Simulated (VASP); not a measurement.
# BW2 (P1) in VASP: a series of runs, part 2 of 2

VASP 6.6.1. Earlier steps stand in the parts before.

## (4) Single point, r2SCAN

POSCAR

```
BW2
1.0
    5.5671680000      0.0000000000      0.0000000000
    0.0000000000      5.5671680000      0.0000000000
    0.0000000000      0.0000000000      4.7658790000
B W
4 8
Direct
    0.0220399313     -0.0075621932      0.2615467157
    0.0729634888      0.0502050594      0.8647722697
    0.5173546047      0.5810135423      0.7443118048
    0.5517347420      0.4567672468      0.3147792884
    0.3944734558      0.1940663547      0.5179527218
    0.8780586467      0.3359517802      0.5471813279
    0.2244408647      0.3853844540      0.0214650855
    0.7257011105      0.1994371285      0.0522044307
    0.8360983538      0.6803818387      0.0307813102
    0.3729723982      0.8679817099      0.0082251354
    0.7040922782      0.8414691276      0.5207014278
    0.1937789555      0.6939255291      0.5304792673
```

INCAR.step1

```
PREC     = Accurate       # precision mode
ENCUT    = 520            # plane-wave cutoff, eV
ISMEAR   = -1             # smearing method
SIGMA    = 0.3            # smearing width, eV
LREAL    = False          # projectors in reciprocal space
LASPH    = True           # aspherical terms in the spheres
NELM     = 100            # most SCF steps
NBANDS   = 74             # bands
GGA      = PE             # functional
ALGO     = Normal         # electronic algorithm
EDIFF    = 1E-4           # SCF threshold, eV
LWAVE    = True           # write WAVECAR
LCHARG   = False          # write CHGCAR
```

INCAR.step2

```
PREC     = Accurate       # precision mode
ENCUT    = 520            # plane-wave cutoff, eV
EDIFF    = 1E-6           # SCF threshold, eV
ISMEAR   = -1             # smearing method
SIGMA    = 0.3            # smearing width, eV
LREAL    = False          # projectors in reciprocal space
LASPH    = True           # aspherical terms in the spheres
NELM     = 100            # most SCF steps
ALGO     = Normal         # electronic algorithm
ISIF     = 2              # what is computed and relaxed
LWAVE    = False          # write WAVECAR
LCHARG   = False          # write CHGCAR
METAGGA  = R2SCAN         # meta-GGA
LMIXTAU  = True         
NBANDS   = 74             # bands
ISTART   = 1
```

KPOINTS

```
Automatic mesh
0
Gamma
  2 2 2
```

Potentials or basis: VASP PAW PBE potentials, release 64 (B, W_sv).

Started as:

```
> cat potpaw_PBE.64/B/POTCAR potpaw_PBE.64/W_sv/POTCAR > POTCAR
> cp INCAR.step1 INCAR
> mpirun -np 1 vasp_std > vasp.out
> cp INCAR.step2 INCAR
> mpirun -np 1 vasp_std > vasp.out
```

OUTCAR:

```text
PREC = Accurate
   ENCUT = 520
   EDIFF = 1E-6
   ISMEAR = -1
   LREAL = False
   LASPH = True
   NELM = 100
   ISIF = 2
   METAGGA = R2SCAN
   ISTART = 1

 ion  position               nearest neighbor table
   1  0.022  0.992  0.262-   2 1.94   8 2.25   9 2.30  12 2.31  11 2.32  10 2.40   6 2.48   5 2.66
                             7 2.71
   2  0.073  0.050  0.865-   1 1.94  10 2.07   7 2.18   8 2.29   6 2.45   5 2.56   9 2.57  12 2.63

   3  0.517  0.581  0.744-  11 2.08  12 2.16   4 2.17  10 2.19   9 2.31   7 2.36   5 2.50   6 2.60
                             8 2.83
   4  0.552  0.457  0.315-   5 1.96   8 2.13   3 2.17   6 2.23   7 2.33   9 2.43  11 2.50  12 2.60

   5  0.394  0.194  0.518-   4 1.96   3 2.50   2 2.56  11 2.61   1 2.66   7 2.76   7 2.79   6 2.81
                             8 2.89  10 2.96   6 2.98  12 3.00  12 3.00  10 3.04   8 3.14
   6  0.878  0.336  0.547-   4 2.23   2 2.45   1 2.48   3 2.60   8 2.62  12 2.66   8 2.66   5 2.81
                            11 2.92  11 2.98   7 2.98   5 2.98   9 3.01   9 3.13   7 3.17
   7  0.224  0.385  0.021-   2 2.18   4 2.33   3 2.36   1 2.71   9 2.72   5 2.76   5 2.79  10 2.81
                            12 2.91   8 2.97  12 2.98   8 2.98   6 2.98  10 3.00   6 3.17
   8  0.726  0.199  0.052-   4 2.13   1 2.25   2 2.29   6 2.62   6 2.66  10 2.70   9 2.75   3 2.83
                             5 2.89   9 2.96   7 2.97   7 2.98  11 3.00   5 3.14  11 3.23
   9  0.836  0.680  0.031-   1 2.30   3 2.31   4 2.43   2 2.57  11 2.61  11 2.69   7 2.72   8 2.75
                            10 2.78   8 2.96   6 3.01  12 3.11  12 3.11   6 3.13  10 3.17
  10  0.373  0.868  0.008-   2 2.07   3 2.19   1 2.40  12 2.67   8 2.70   9 2.78   7 2.81  12 2.85
                             5 2.96  11 2.97   7 3.00   5 3.04  11 3.06   9 3.17
  11  0.704  0.841  0.521-   3 2.08   1 2.32   4 2.50   9 2.61   5 2.61   9 2.69  12 2.85   6 2.92
                            12 2.96  10 2.97   6 2.98   8 3.00  10 3.06   8 3.23
  12  0.194  0.694  0.530-   3 2.16   1 2.31   4 2.60   2 2.63   6 2.66  10 2.67  11 2.85  10 2.85
                             7 2.91  11 2.96   7 2.98   5 3.00   5 3.00   9 3.11   9 3.11

  LATTYP: Found a simple tetragonal cell.
 ALAT       =     5.5671680000
 C/A-ratio  =     0.8560688307

  Lattice vectors:

 A1 = (   5.5671680000,   0.0000000000,   0.0000000000)
 A2 = (   0.0000000000,   5.5671680000,   0.0000000000)
 A3 = (   0.0000000000,   0.0000000000,   4.7658790000)

Analysis of symmetry for initial positions (statically):
=====================================================================
 Subroutine PRICEL returns:
 Original cell was already a primitive cell.

 Routine SETGRP: Setting up the symmetry group for a
 simple tetragonal supercell.

 Subroutine GETGRP returns: Found  1 space group operations
 (whereof  1 operations were pure point group operations)
 out of a pool of 16 trial point group operations.

The static configuration has the point symmetry C_1 .

Analysis of symmetry for dynamics (positions and initial velocities):
=====================================================================
 Subroutine PRICEL returns:
 Original cell was already a primitive cell.

 Routine SETGRP: Setting up the symmetry group for a
 simple tetragonal supercell.

 Subroutine GETGRP returns: Found  1 space group operations
 (whereof  1 operations were pure point group operations)
 out of a pool of 16 trial point group operations.

The dynamic configuration has the point symmetry C_1 .

 Subroutine INISYM returns: Found  1 space group operations
 (whereof  1 operations are pure point group operations),
 and found     1 'primitive' translations

[... 89 lines left out ...]
   ISTART =      1    job   : 0-new  1-cont  2-samecut
   ICHARG =      0    charge: 1-file 2-atom 10-const
   ISPIN  =      1    spin polarized calculation?
   LNONCOLLINEAR =      F non collinear calculations
   LSORBIT =      F    spin-orbit coupling
   LASPH  =      T    aspherical Exc in radial PAW
   ENCUT  =  520.0 eV  38.22 Ry    6.18 a.u.  10.35 10.35  8.86*2*pi/ulx,y,z
   NELM   =    100;   NELMIN=  2; NELMDL=  0     # of ELM steps
   EDIFF  = 0.1E-05   stopping-criterion for ELM
   LREAL  =      F    real-space projection
   EDIFFG = 0.1E-04   stopping-criterion for IOM
   NSW    =      0    number of steps for IOM
   IBRION =     -1    ionic relax: 0-MD 1-quasi-New 2-CG
   NFREE  =      0    steps in history (QN), initial steepest desc. (CG)
   ISIF   =      2    stress and relaxation
   ISYM   =      2    0-nonsym 1-usesym 2-fastsym
   POTIM  = 0.5000    time-step for ionic-motion
   TEBEG  =    0.0;   TEEND  =   0.0 temperature during run
   PSTRESS=    0.0 pullay stress
   NELECT =     124.0000    total number of electrons
   NUPDOWN=      -1.0000    fix difference up-down
   EMIN   =  10.00;   EMAX   =-10.00  energy-range for DOS
   EFERMI =   0.00;   METHOD = LEGACY
   ISMEAR =    -1;   SIGMA  =   0.30  broadening in eV -4-tet -1-fermi 0-gaus
   EFERMI_NEDOS =   21; number of points for ismear=-14 and -15
   IALGO  =     38    algorithm
   IMIX   =      4    mixing-type and parameters
     AMIX     =   0.40;   BMIX     =  1.00
     AMIX_MAG =   1.60;   BMIX_MAG =  1.00
  volume/ion in A,a.u.               =      12.31        83.07
  Fermi-wavevector in a.u.,A,eV,Ry     =   1.544347  2.918392 32.449991  2.385007
  Thomas-Fermi vector in A             =   2.649881
   LORBIT       =      0    0 simple, 1 ext, 2 COOP (PROOUT), +10 PAW based schemes
   METAGGA = R2SCAN    functional components
   LHFCALC =     F    Hartree Fock is set to
   AEXX    =    0.0000 exact exchange contribution
   IVDW    =     0    specifies the selected vdW correction
   LEPSILON=     F    determine dielectric tensor
   LRPA    =     F    only Hartree local field effects (RPA)
 non-spin polarized calculation
  energy-cutoff  :      520.00
  volume of cell :      147.71
 maximum number of plane-waves:      4013
 NGX is ok and might be reduce to    42
   NGX = 21   NGY = 21   NGZ = 17

 number of electron     124.0000002 magnetization

 Free energy of the ion-electron system (eV)
  ---------------------------------------------------
  ext. energy  EPLUGINS =         0.00000000
  ---------------------------------------------------
  free energy    TOTEN  =      -440.17286330 eV

  energy without entropy =     -438.28906362  energy(sigma->0) =     -439.23096346

 E-fermi :  11.1731     XC(G=0): -14.8789

 val. band max:       11.1688981955   @ k =   0.5000   0.0000   0.0000
 cond. band min:      11.1960480101   @ k =   0.0000   0.5000   0.0000
 fundamental gap:      0.0271498146
 Fermi energy:        11.1730597635

 k-point     1 :       0.0000    0.0000    0.0000
  band No.  band energies     occupation
      1     -64.8475      2.00000
      2     -64.7970      2.00000
      3     -64.7584      2.00000
      4     -64.6986      2.00000
      5     -64.6367      2.00000
      6     -64.6170      2.00000
[... 605 lines left out ...]
     73      14.7160      0.00001
     74      15.0186      0.00001

------------------------ aborting loop because EDIFF is reached ----------------------------------------

  FORCE on cell =-STRESS in cart. coord.  units (eV):
  Direction    XX          YY          ZZ          XY          YZ          ZX
  --------------------------------------------------------------------------------------
  -------------------------------------------------------------------------------------
  Total       11.3825679     14.6632634     11.0751033      0.3990532     -2.2327976      1.3194706
  in kB      123.4636656    159.0484909    120.1286791      4.3284234    -24.2185574     14.3119441
  external PRESSURE =     134.2136119 kB  Pullay stress =       0.0000000 kB

 VOLUME and BASIS-vectors are now :
 -----------------------------------------------------------------------------
  energy-cutoff  :      520.00
  volume of cell :      147.71
      direct lattice vectors                 reciprocal lattice vectors
     5.567168000  0.000000000  0.000000000     0.179624542  0.000000000  0.000000000
     0.000000000  5.567168000  0.000000000     0.000000000  0.179624542  0.000000000
     0.000000000  0.000000000  4.765879000     0.000000000  0.000000000  0.209824882

 POSITION                                       TOTAL-FORCE (eV/Angst)
 -----------------------------------------------------------------------------------
      0.12270      5.52507      1.24650         1.335524      1.389060     -0.091605
      0.40620      0.27950      4.12140        -2.235714     -0.671122     -1.836675
      2.88020      3.23460      3.54730         0.496891     -4.081375      0.494009
      3.07160      2.54290      1.50020         0.770737      5.882696     -0.675558
      2.19610      1.08040      2.46850        -3.853689     -2.265605      2.832764
      4.88830      1.87030      2.60780         1.506787     -0.070706      0.085799
      1.24950      2.14550      0.10230         0.151902     -0.477675      0.735859
      4.04010      1.11030      0.24880        -0.440532     -1.534343     -2.863268
      4.65470      3.78780      0.14670         1.502460     -0.577865     -0.275417
      2.07640      4.83220      0.03920         0.253925     -0.043331      2.863764
      3.91980      4.68460      2.48160         1.068580      1.354687     -0.073072
      1.07880      3.86320      2.52820        -0.556870      1.095579     -1.196600
 -----------------------------------------------------------------------------------
    total drift:                                0.000049      0.000113     -0.000036

  FREE ENERGIE OF THE ION-ELECTRON SYSTEM (eV)
  ---------------------------------------------------
  free  energy   TOTEN  =      -440.1728632972 eV

  energy  without entropy=     -438.2890636190  energy(sigma->0) =     -439.23096346
```

Run time: 8.4 min. Hardware: 1 thread of Intel Xeon 8259CL, shared host; peak memory 0.28 GiB.

Results:

```yaml
Free_energy: -440.1729 eV
Pressure: 13.4 GPa
Largest_force: 5.971 eV/Å
Band_gap_on_the_k_mesh: zero (bands 62 and 63 overlap by 0.41 eV)
```

Forces on the atoms (eV/Å):
```
B    1.336  1.389 -0.092
B   -2.236 -0.671 -1.837
B    0.497 -4.081  0.494
B    0.771  5.883 -0.676
W   -3.854 -2.266  2.833
W    1.507 -0.071  0.086
W    0.152 -0.478  0.736
W   -0.441 -1.534 -2.863
W    1.502 -0.578 -0.275
W    0.254 -0.043  2.864
W    1.069  1.355 -0.073
W   -0.557  1.096 -1.197
```

Stress tensor (GPa, compression positive):
```
12.35  0.43  1.43
 0.43 15.90 -2.42
 1.43 -2.42 12.01
```

Caveat: the k points lie up to 0.66 Å⁻¹ apart; so wide a smearing shifts energies and pressures; the PAW data sets were made with another functional, which shifts forces and pressure a little; spin-orbit coupling is left out, which moves the levels of the heavy elements.

## (5) Overview

| cell | gap on the mesh (eV) | pressure (GPa) | largest force (eV/Å) |
| --- | --- | --- | --- |
| as given, atomic positions A | none | 4.5 | 3.00 |
| as given, atomic positions B | none | 12.1 | 5.33 |
| as given, atomic positions C | none | 13.4 | 5.97 |

Alike in all rows: task single point; level r2SCAN; potentials or basis VASP PAW PBE potentials, release 64 (B, W_sv); no spin polarisation; k mesh 2 × 2 × 2; cutoff (eV) 520; smearing fermi-dirac 0.3 eV.

Caveats: all runs use coarse meshes; so wide a smearing shifts energies and pressures; the PAW data sets were made with another functional, which shifts forces and pressure a little; spin-orbit coupling is left out, which moves the levels of the heavy elements.

Total energies depend on the potentials used, so only differences within one code and one set of settings carry meaning.
